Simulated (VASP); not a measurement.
# TiRe (Pm-3m) in VASP: further runs

Runs on TiRe. Level: r2SCAN+rVV10. Tasks: relaxation of cell and atoms, single point.

Everything below comes from runs of VASP 6.6.1. Logs are shortened: lines on timing, memory, paths and dates and some standing lists are left out, and cuts for length are marked.

### Step 1. The cell of the first run

It takes space group Pm-3m (No. 221, cubic). Conventional cell: a = 3.118 Å, b = 3.118 Å, c = 3.118 Å, α = 90.00°, β = 90.00°, γ = 90.00°. Within 3.6 Å of Ti (site symmetry m-3m) lie 8 Re at 2.70 Å and 6 Ti at 3.12 Å. Within 3.6 Å of Re (site symmetry m-3m) lie 8 Ti at 2.70 Å and 6 Re at 3.12 Å.

### Step 2. Relaxation of cell and atoms, r2SCAN+rVV10

File POSCAR:

```
TiRe
1.0
    3.1180000000      0.0000000000      0.0000000000
    0.0000000000      3.1180000000      0.0000000000
    0.0000000000      0.0000000000      3.1180000000
Ti Re
1 1
Direct
    0.5000000000      0.5000000000      0.5000000000
    0.0000000000      0.0000000000      0.0000000000
```

File INCAR.step1:

```
SYSTEM = TiRe
PREC = Accurate
ENCUT = 600
ISMEAR = 0
SIGMA = 0.15
LREAL = .False.
LASPH = .True.
NELM = 100
GGA = PE
ALGO = Normal
EDIFF = 1E-4
LWAVE = .True.
LCHARG = .False.
```

File INCAR.step2:

```
SYSTEM = TiRe
PREC = Accurate
ENCUT = 600
EDIFF = 1E-6
ISMEAR = 0
SIGMA = 0.15
LREAL = .False.
LASPH = .True.
NELM = 100
ALGO = Normal
ISIF = 3
LWAVE = .False.
LCHARG = .False.
METAGGA = R2SCAN
LMIXTAU = .True.
LUSE_VDW = .True.
IVDW_NL = 2
BPARAM = 11.95
CPARAM = 0.0093
IBRION = 2
NSW = 80
EDIFFG = -0.01
ISTART = 1
```

File KPOINTS:

```
regular mesh
0
Gamma
  7 7 7
  0 0 0
```

Potentials or basis: VASP PAW PBE potentials, release 64 (Ti_sv, Re).

Command:

```sh
cat potpaw_PBE.64/Ti_sv/POTCAR potpaw_PBE.64/Re/POTCAR > POTCAR
cp INCAR.step1 INCAR
mpirun -np 1 vasp_std > vasp.out
cp INCAR.step2 INCAR
mpirun -np 1 vasp_std > vasp.out
```

OUTCAR:

```text
SYSTEM = TiRe
   PREC = Accurate
   ENCUT = 600
   EDIFF = 1E-6
   ISMEAR = 0
   LREAL = .False.
   LASPH = .True.
   NELM = 100
   ISIF = 3
   METAGGA = R2SCAN
   IVDW_NL = 2
   BPARAM = 11.95
   IBRION = 2
   NSW = 80
   EDIFFG = -0.01
   ISTART = 1

 ion  position               nearest neighbor table
   1  0.500  0.500  0.500-   2 2.70   2 2.70   2 2.70   2 2.70   2 2.70   2 2.70   2 2.70   2 2.70

   2  0.000  0.000  0.000-   1 2.70   1 2.70   1 2.70   1 2.70   1 2.70   1 2.70   1 2.70   1 2.70

  LATTYP: Found a simple cubic cell.
 ALAT       =     3.1180000000

  Lattice vectors:

 A1 = (   3.1180000000,   0.0000000000,   0.0000000000)
 A2 = (   0.0000000000,   3.1180000000,   0.0000000000)
 A3 = (   0.0000000000,   0.0000000000,   3.1180000000)

Analysis of symmetry for initial positions (statically):
=====================================================================
 Subroutine PRICEL returns:
 Original cell was already a primitive cell.

 Routine SETGRP: Setting up the symmetry group for a
 simple cubic supercell.

 Subroutine GETGRP returns: Found 48 space group operations
 (whereof 48 operations were pure point group operations)
 out of a pool of 48 trial point group operations.

The static configuration has the point symmetry O_h .

Analysis of symmetry for dynamics (positions and initial velocities):
=====================================================================
 Subroutine PRICEL returns:
 Original cell was already a primitive cell.

 Routine SETGRP: Setting up the symmetry group for a
 simple cubic supercell.

 Subroutine GETGRP returns: Found 48 space group operations
 (whereof 48 operations were pure point group operations)
 out of a pool of 48 trial point group operations.

The dynamic configuration has the point symmetry O_h .

 Subroutine INISYM returns: Found 48 space group operations
 (whereof 48 operations are pure point group operations),
 and found     1 'primitive' translations

----------------------------------------------------------------------------------------

                                     Primitive cell

  volume of cell :      30.3130

  direct lattice vectors                    reciprocal lattice vectors
     3.118000000  0.000000000  0.000000000     0.320718409  0.000000000  0.000000000
     0.000000000  3.118000000  0.000000000     0.000000000  0.320718409  0.000000000
     0.000000000  0.000000000  3.118000000     0.000000000  0.000000000  0.320718409

  length of vectors
     3.118000000  3.118000000  3.118000000     0.320718409  0.320718409  0.320718409

  position of ions in fractional coordinates (direct lattice)
     0.500000000  0.500000000  0.500000000
     0.000000000  0.000000000  0.000000000

  ion indices of the primitive-cell ions
   primitive index   ion index
                 1           1
                 2           2

----------------------------------------------------------------------------------------

 KPOINTS: regular mesh

Automatic generation of k-mesh.
 Grid dimensions read from file:
 generate k-points for:    7    7    7

 Generating k-lattice:

  Cartesian coordinates                     Fractional coordinates (reciprocal lattice)
     0.045816916  0.000000000  0.000000000     0.142857143  0.000000000  0.000000000
     0.000000000  0.045816916  0.000000000     0.000000000  0.142857143  0.000000000
     0.000000000  0.000000000  0.045816916     0.000000000  0.000000000  0.142857143

  Length of vectors
     0.045816916  0.045816916  0.045816916

  Shift w.r.t. Gamma in fractional coordinates (k-lattice)
     0.000000000  0.000000000  0.000000000

 Subroutine IBZKPT returns following result:
 ===========================================

 Found     20 irreducible k-points:

 Following reciprocal coordinates:
            Coordinates               Weight
  0.000000  0.000000  0.000000      1.000000
  0.142857  0.000000  0.000000      6.000000
  0.285714  0.000000  0.000000      6.000000
  0.428571  0.000000  0.000000      6.000000
  0.142857  0.142857  0.000000     12.000000
  0.285714  0.142857  0.000000     24.000000
[... 12 lines left out ...]
  0.428571  0.428571  0.285714     24.000000
  0.428571  0.428571  0.428571      8.000000
   k-points           NKPTS =     20   k-points in BZ     NKDIM =     20   number of bands    NBANDS=     13
   number of dos      NEDOS =    301   number of ions     NIONS =      2
   total plane-waves  NPLWV =  21952
   dimension x,y,z NGX =    28 NGY =   28 NGZ =   28
   dimension x,y,z NGXF=    56 NGYF=   56 NGZF=   56
   ions per type =               1   1
   NGX,Y,Z   is equivalent  to a cutoff of  14.93, 14.93, 14.93 a.u.
   NGXF,Y,Z  is equivalent  to a cutoff of  29.86, 29.86, 29.86 a.u.
 SYSTEM =  TiRe
   PREC   = accura    normal or accurate (medium, high low for compatibility)
   ISTART =      1    job   : 0-new  1-cont  2-samecut
   ICHARG =      0    charge: 1-file 2-atom 10-const
   ISPIN  =      1    spin polarized calculation?
   LNONCOLLINEAR =      F non collinear calculations
   LSORBIT =      F    spin-orbit coupling
   LASPH  =      T    aspherical Exc in radial PAW
   ENCUT  =  600.0 eV  44.10 Ry    6.64 a.u.   6.23  6.23  6.23*2*pi/ulx,y,z
   NELM   =    100;   NELMIN=  2; NELMDL=  0     # of ELM steps
   EDIFF  = 0.1E-05   stopping-criterion for ELM
   LREAL  =      F    real-space projection
   EDIFFG = -.1E-01   stopping-criterion for IOM
   NSW    =     80    number of steps for IOM
   IBRION =      2    ionic relax: 0-MD 1-quasi-New 2-CG
   NFREE  =      1    steps in history (QN), initial steepest desc. (CG)
   ISIF   =      3    stress and relaxation
   ISYM   =      2    0-nonsym 1-usesym 2-fastsym
   POTIM  = 0.5000    time-step for ionic-motion
   TEBEG  =    0.0;   TEEND  =   0.0 temperature during run
   PSTRESS=    0.0 pullay stress
   NELECT =      19.0000    total number of electrons
   NUPDOWN=      -1.0000    fix difference up-down
   EMIN   =  10.00;   EMAX   =-10.00  energy-range for DOS
   EFERMI =   0.00;   METHOD = LEGACY
   ISMEAR =     0;   SIGMA  =   0.15  broadening in eV -4-tet -1-fermi 0-gaus
   EFERMI_NEDOS =   21; number of points for ismear=-14 and -15
   IALGO  =     38    algorithm
   IMIX   =      4    mixing-type and parameters
     AMIX     =   0.40;   BMIX     =  1.00
     AMIX_MAG =   1.60;   BMIX_MAG =  1.00
  volume/ion in A,a.u.               =      15.16       102.28
  Fermi-wavevector in a.u.,A,eV,Ry     =   1.401038  2.647578 26.706978  1.962908
  Thomas-Fermi vector in A             =   2.523939
   LORBIT       =      0    0 simple, 1 ext, 2 COOP (PROOUT), +10 PAW based schemes
   METAGGA = R2SCAN    functional components
   LHFCALC =     F    Hartree Fock is set to
   AEXX    =    0.0000 exact exchange contribution
   IVDW_NL    =     2    kernel type
   BPARAM     =11.9500
   IVDW    =     0    specifies the selected vdW correction
   LEPSILON=     F    determine dielectric tensor
   LRPA    =     F    only Hartree local field effects (RPA)
 conjugate gradient relaxation of ions
 non-spin polarized calculation
 Gauss-broadening in eV      SIGMA  =   0.15
  energy-cutoff  :      600.00
  volume of cell :       30.31
 maximum number of plane-waves:      1021
 NGX is ok and might be reduce to    28
   NGX = 13   NGY = 13   NGZ = 13

--------------------------------------- Ionic step        1  -------------------------------------------

 number of electron      18.9999999 magnetization

 Free energy of the ion-electron system (eV)
  ---------------------------------------------------
  ext. energy  EPLUGINS =         0.00000000
  ---------------------------------------------------
  free energy    TOTEN  =       -65.91881889 eV

  energy without entropy =      -65.90329977  energy(sigma->0) =      -65.91105933

------------------------ aborting loop because EDIFF is reached ----------------------------------------

  FORCE on cell =-STRESS in cart. coord.  units (eV):
  Direction    XX          YY          ZZ          XY          YZ          ZX
  --------------------------------------------------------------------------------------
  -------------------------------------------------------------------------------------
  Total       -0.7280725     -0.7280725     -0.7280725     -0.0000000     -0.0000000      0.0000000
  in kB      -38.4819347    -38.4819347    -38.4819347     -0.0000000     -0.0000000      0.0000000
  external PRESSURE =     -38.4819347 kB  Pullay stress =       0.0000000 kB

 VOLUME and BASIS-vectors are now :
 -----------------------------------------------------------------------------
  energy-cutoff  :      600.00
  volume of cell :       30.31
      direct lattice vectors                 reciprocal lattice vectors
     3.118000000  0.000000000  0.000000000     0.320718409  0.000000000  0.000000000
     0.000000000  3.118000000  0.000000000     0.000000000  0.320718409  0.000000000
     0.000000000  0.000000000  3.118000000     0.000000000  0.000000000  0.320718409
[... 37 lines left out ...]
 POSITION                                       TOTAL-FORCE (eV/Angst)
 -----------------------------------------------------------------------------------
      1.53162      1.53162      1.53162        -0.000000     -0.000000      0.000000
      0.00000      0.00000      0.00000         0.000000      0.000000      0.000000
 -----------------------------------------------------------------------------------
    total drift:                                0.000000      0.000000      0.000000

  FREE ENERGIE OF THE ION-ELECTRON SYSTEM (eV)
  ---------------------------------------------------
  free  energy   TOTEN  =       -65.8917974641 eV

  energy  without entropy=      -65.8751747219  energy(sigma->0) =      -65.88348609

--------------------------------------- Ionic step        3  -------------------------------------------

 number of electron      18.9999997 magnetization

 Free energy of the ion-electron system (eV)
  ---------------------------------------------------
  ext. energy  EPLUGINS =         0.00000000
  ---------------------------------------------------
  free energy    TOTEN  =       -65.92467230 eV

  energy without entropy =      -65.90884442  energy(sigma->0) =      -65.91675836

 E-fermi :   8.1446     XC(G=0): -14.0974

 val. band max:        8.1190009666   @ k =   0.1429   0.0000   0.0000
 cond. band min:       8.2034295369   @ k =   0.0000   0.0000   0.0000
 fundamental gap:      0.0844285703
 Fermi energy:         8.1445828597

 k-point     1 :       0.0000    0.0000    0.0000
  band No.  band energies     occupation
      1     -50.1218      2.00000
      2     -25.2515      2.00000
      3     -25.2515      2.00000
      4     -25.2515      2.00000
      5       0.0985      2.00000
      6       3.8365      2.00000
      7       3.8365      2.00000
      8       8.2034      0.57902
      9       8.2034      0.57902
     10       8.2034      0.57901
     11      11.4968      0.00000
     12      11.4968      0.00000
     13      13.2732      0.00000

 k-point     2 :       0.1429    0.0000    0.0000
  band No.  band energies     occupation
      1     -50.1169      2.00000
      2     -25.2989      2.00000
      3     -25.2508      2.00000
      4     -25.2508      2.00000
      5       0.5569      2.00000
      6       4.0720      2.00000
      7       4.1763      2.00000
      8       8.1190      1.19061
      9       8.1190      1.19059
     10       8.3892      0.02111
     11      10.9940      0.00000
[... 310 lines left out ...]
 POSITION                                       TOTAL-FORCE (eV/Angst)
 -----------------------------------------------------------------------------------
      1.55083      1.55083      1.55083        -0.000000     -0.000000      0.000000
      0.00000      0.00000      0.00000         0.000000      0.000000      0.000000
 -----------------------------------------------------------------------------------
    total drift:                                0.000000      0.000000      0.000000

  FREE ENERGIE OF THE ION-ELECTRON SYSTEM (eV)
  ---------------------------------------------------
  free  energy   TOTEN  =       -65.9246723029 eV

  energy  without entropy=      -65.9088444236  energy(sigma->0) =      -65.91675836

 reached required accuracy - stopping structural energy minimisation
```

Wall time 4.1 min (1 thread of Intel Xeon Platinum 8488C (Sapphire Rapids), shared host); peak memory 0.26 GiB.

What came out:

```
Free energy                            : -65.9247 eV
Relaxed volume                         : 14.92 Å³/atom
Relaxed cell                           : a = 3.102 Å, b = 3.102 Å, c = 3.102 Å, α = 90.00°, β = 90.00°, γ = 90.00°
Space group after relaxing (to 0.05 Å) : Pm-3m (No. 221)
Energy gained by relaxing              : 2.9 meV/atom
Ionic steps                            : 3
Pressure after relaxing                : 0.0 GPa
```

Step by step:
```csv
step,energy change (eV),largest force (eV/Å),pressure (GPa),volume (Å³)
1,0.0000,0.0000,-3.85,30.31
2,0.0270,0.0000,9.98,28.74
3,-0.0059,0.0000,-0.03,29.84
```

Final structure:
```xyz
2
Lattice="3.1017 0.0000 0.0000 0.0000 3.1017 0.0000 0.0000 0.0000 3.1017" Properties=species:S:1:pos:R:3 pbc="T T T"
Ti    1.5508    1.5508    1.5508
Re    0.0000    0.0000    0.0000
```

Levels at points of the mesh, in eV from the Fermi level:
| k point | band 6 | band 7 | band 8 | band 9 | band 10 | band 11 | band 12 | band 13 |
| --- | --- | --- | --- | --- | --- | --- | --- | --- |
| (0.00, 0.00, 0.00) | -4.31 | -4.31 | 0.06 | 0.06 | 0.06 | 3.35 | 3.35 | 5.13 |

Caveat: the PAW data sets were made with another functional, which shifts forces and pressure a little; spin-orbit coupling is left out, which moves the levels of the heavy elements.

### Step 3. Single point, r2SCAN+rVV10

This run uses another cell than the first one, of 14.84 Å³/atom, 0.979 times its volume.

File POSCAR:

```
TiRe
1.0
    3.0963357699      0.0000000000      0.0000000000
    0.0000000000      3.0963357699      0.0000000000
    0.0000000000      0.0000000000      3.0963357699
Ti Re
1 1
Direct
    0.5000000000      0.5000000000      0.5000000000
    0.0000000000      0.0000000000      0.0000000000
```

File INCAR.step1:

```
PREC = Accurate ; ENCUT = 550
ISMEAR = 0 ; SIGMA = 0.15
LREAL = False ; LASPH = True
NELM = 120 ; NBANDS = 20
GGA = PE ; ALGO = Normal
EDIFF = 1E-5 ; LWAVE = True
LCHARG = False ; GGA_COMPAT = False
```

File INCAR.step2:

```
PREC = Accurate ; ENCUT = 550
EDIFF = 1E-6 ; ISMEAR = 0
SIGMA = 0.15 ; LREAL = False
LASPH = True ; NELM = 120
ALGO = Normal ; ISIF = 2
LWAVE = False ; LCHARG = True
METAGGA = R2SCAN ; LMIXTAU = True
LUSE_VDW = True ; IVDW_NL = 2
BPARAM = 11.95 ; CPARAM = 0.0093
LELF = True ; LVHAR = True
NBANDS = 20 ; ISTART = 1
GGA_COMPAT = False
```

File KPOINTS:

```
regular mesh
0
Gamma
  7 7 7
```

Potentials or basis: VASP PAW PBE potentials, release 64 (Ti_sv, Re_sv_GW).

Command:

```sh
cat potpaw_PBE.64/Ti_sv/POTCAR potpaw_PBE.64/Re_sv_GW/POTCAR > POTCAR
cp INCAR.step1 INCAR
mpirun -np 1 vasp_std > vasp.out
cp INCAR.step2 INCAR
mpirun -np 1 vasp_std > vasp.out
```

It took 31 s on 1 thread of Intel Xeon 6975P-C (Granite Rapids), shared host; peak memory 0.23 GiB.

Results (log left out):

```yaml
Free_energy: -67.3841 eV
Pressure: -0.1 GPa
```

Levels at points of the mesh, in eV from the Fermi level:
| k point | band 11 | band 12 | band 13 | band 14 | band 15 | band 16 |
| --- | --- | --- | --- | --- | --- | --- |
| (0.00, 0.00, 0.00) | -4.34 | 0.07 | 0.07 | 0.07 | 3.38 | 3.38 |

Caveat: the PAW data sets were made with another functional, which shifts forces and pressure a little; spin-orbit coupling is left out, which moves the levels of the heavy elements.
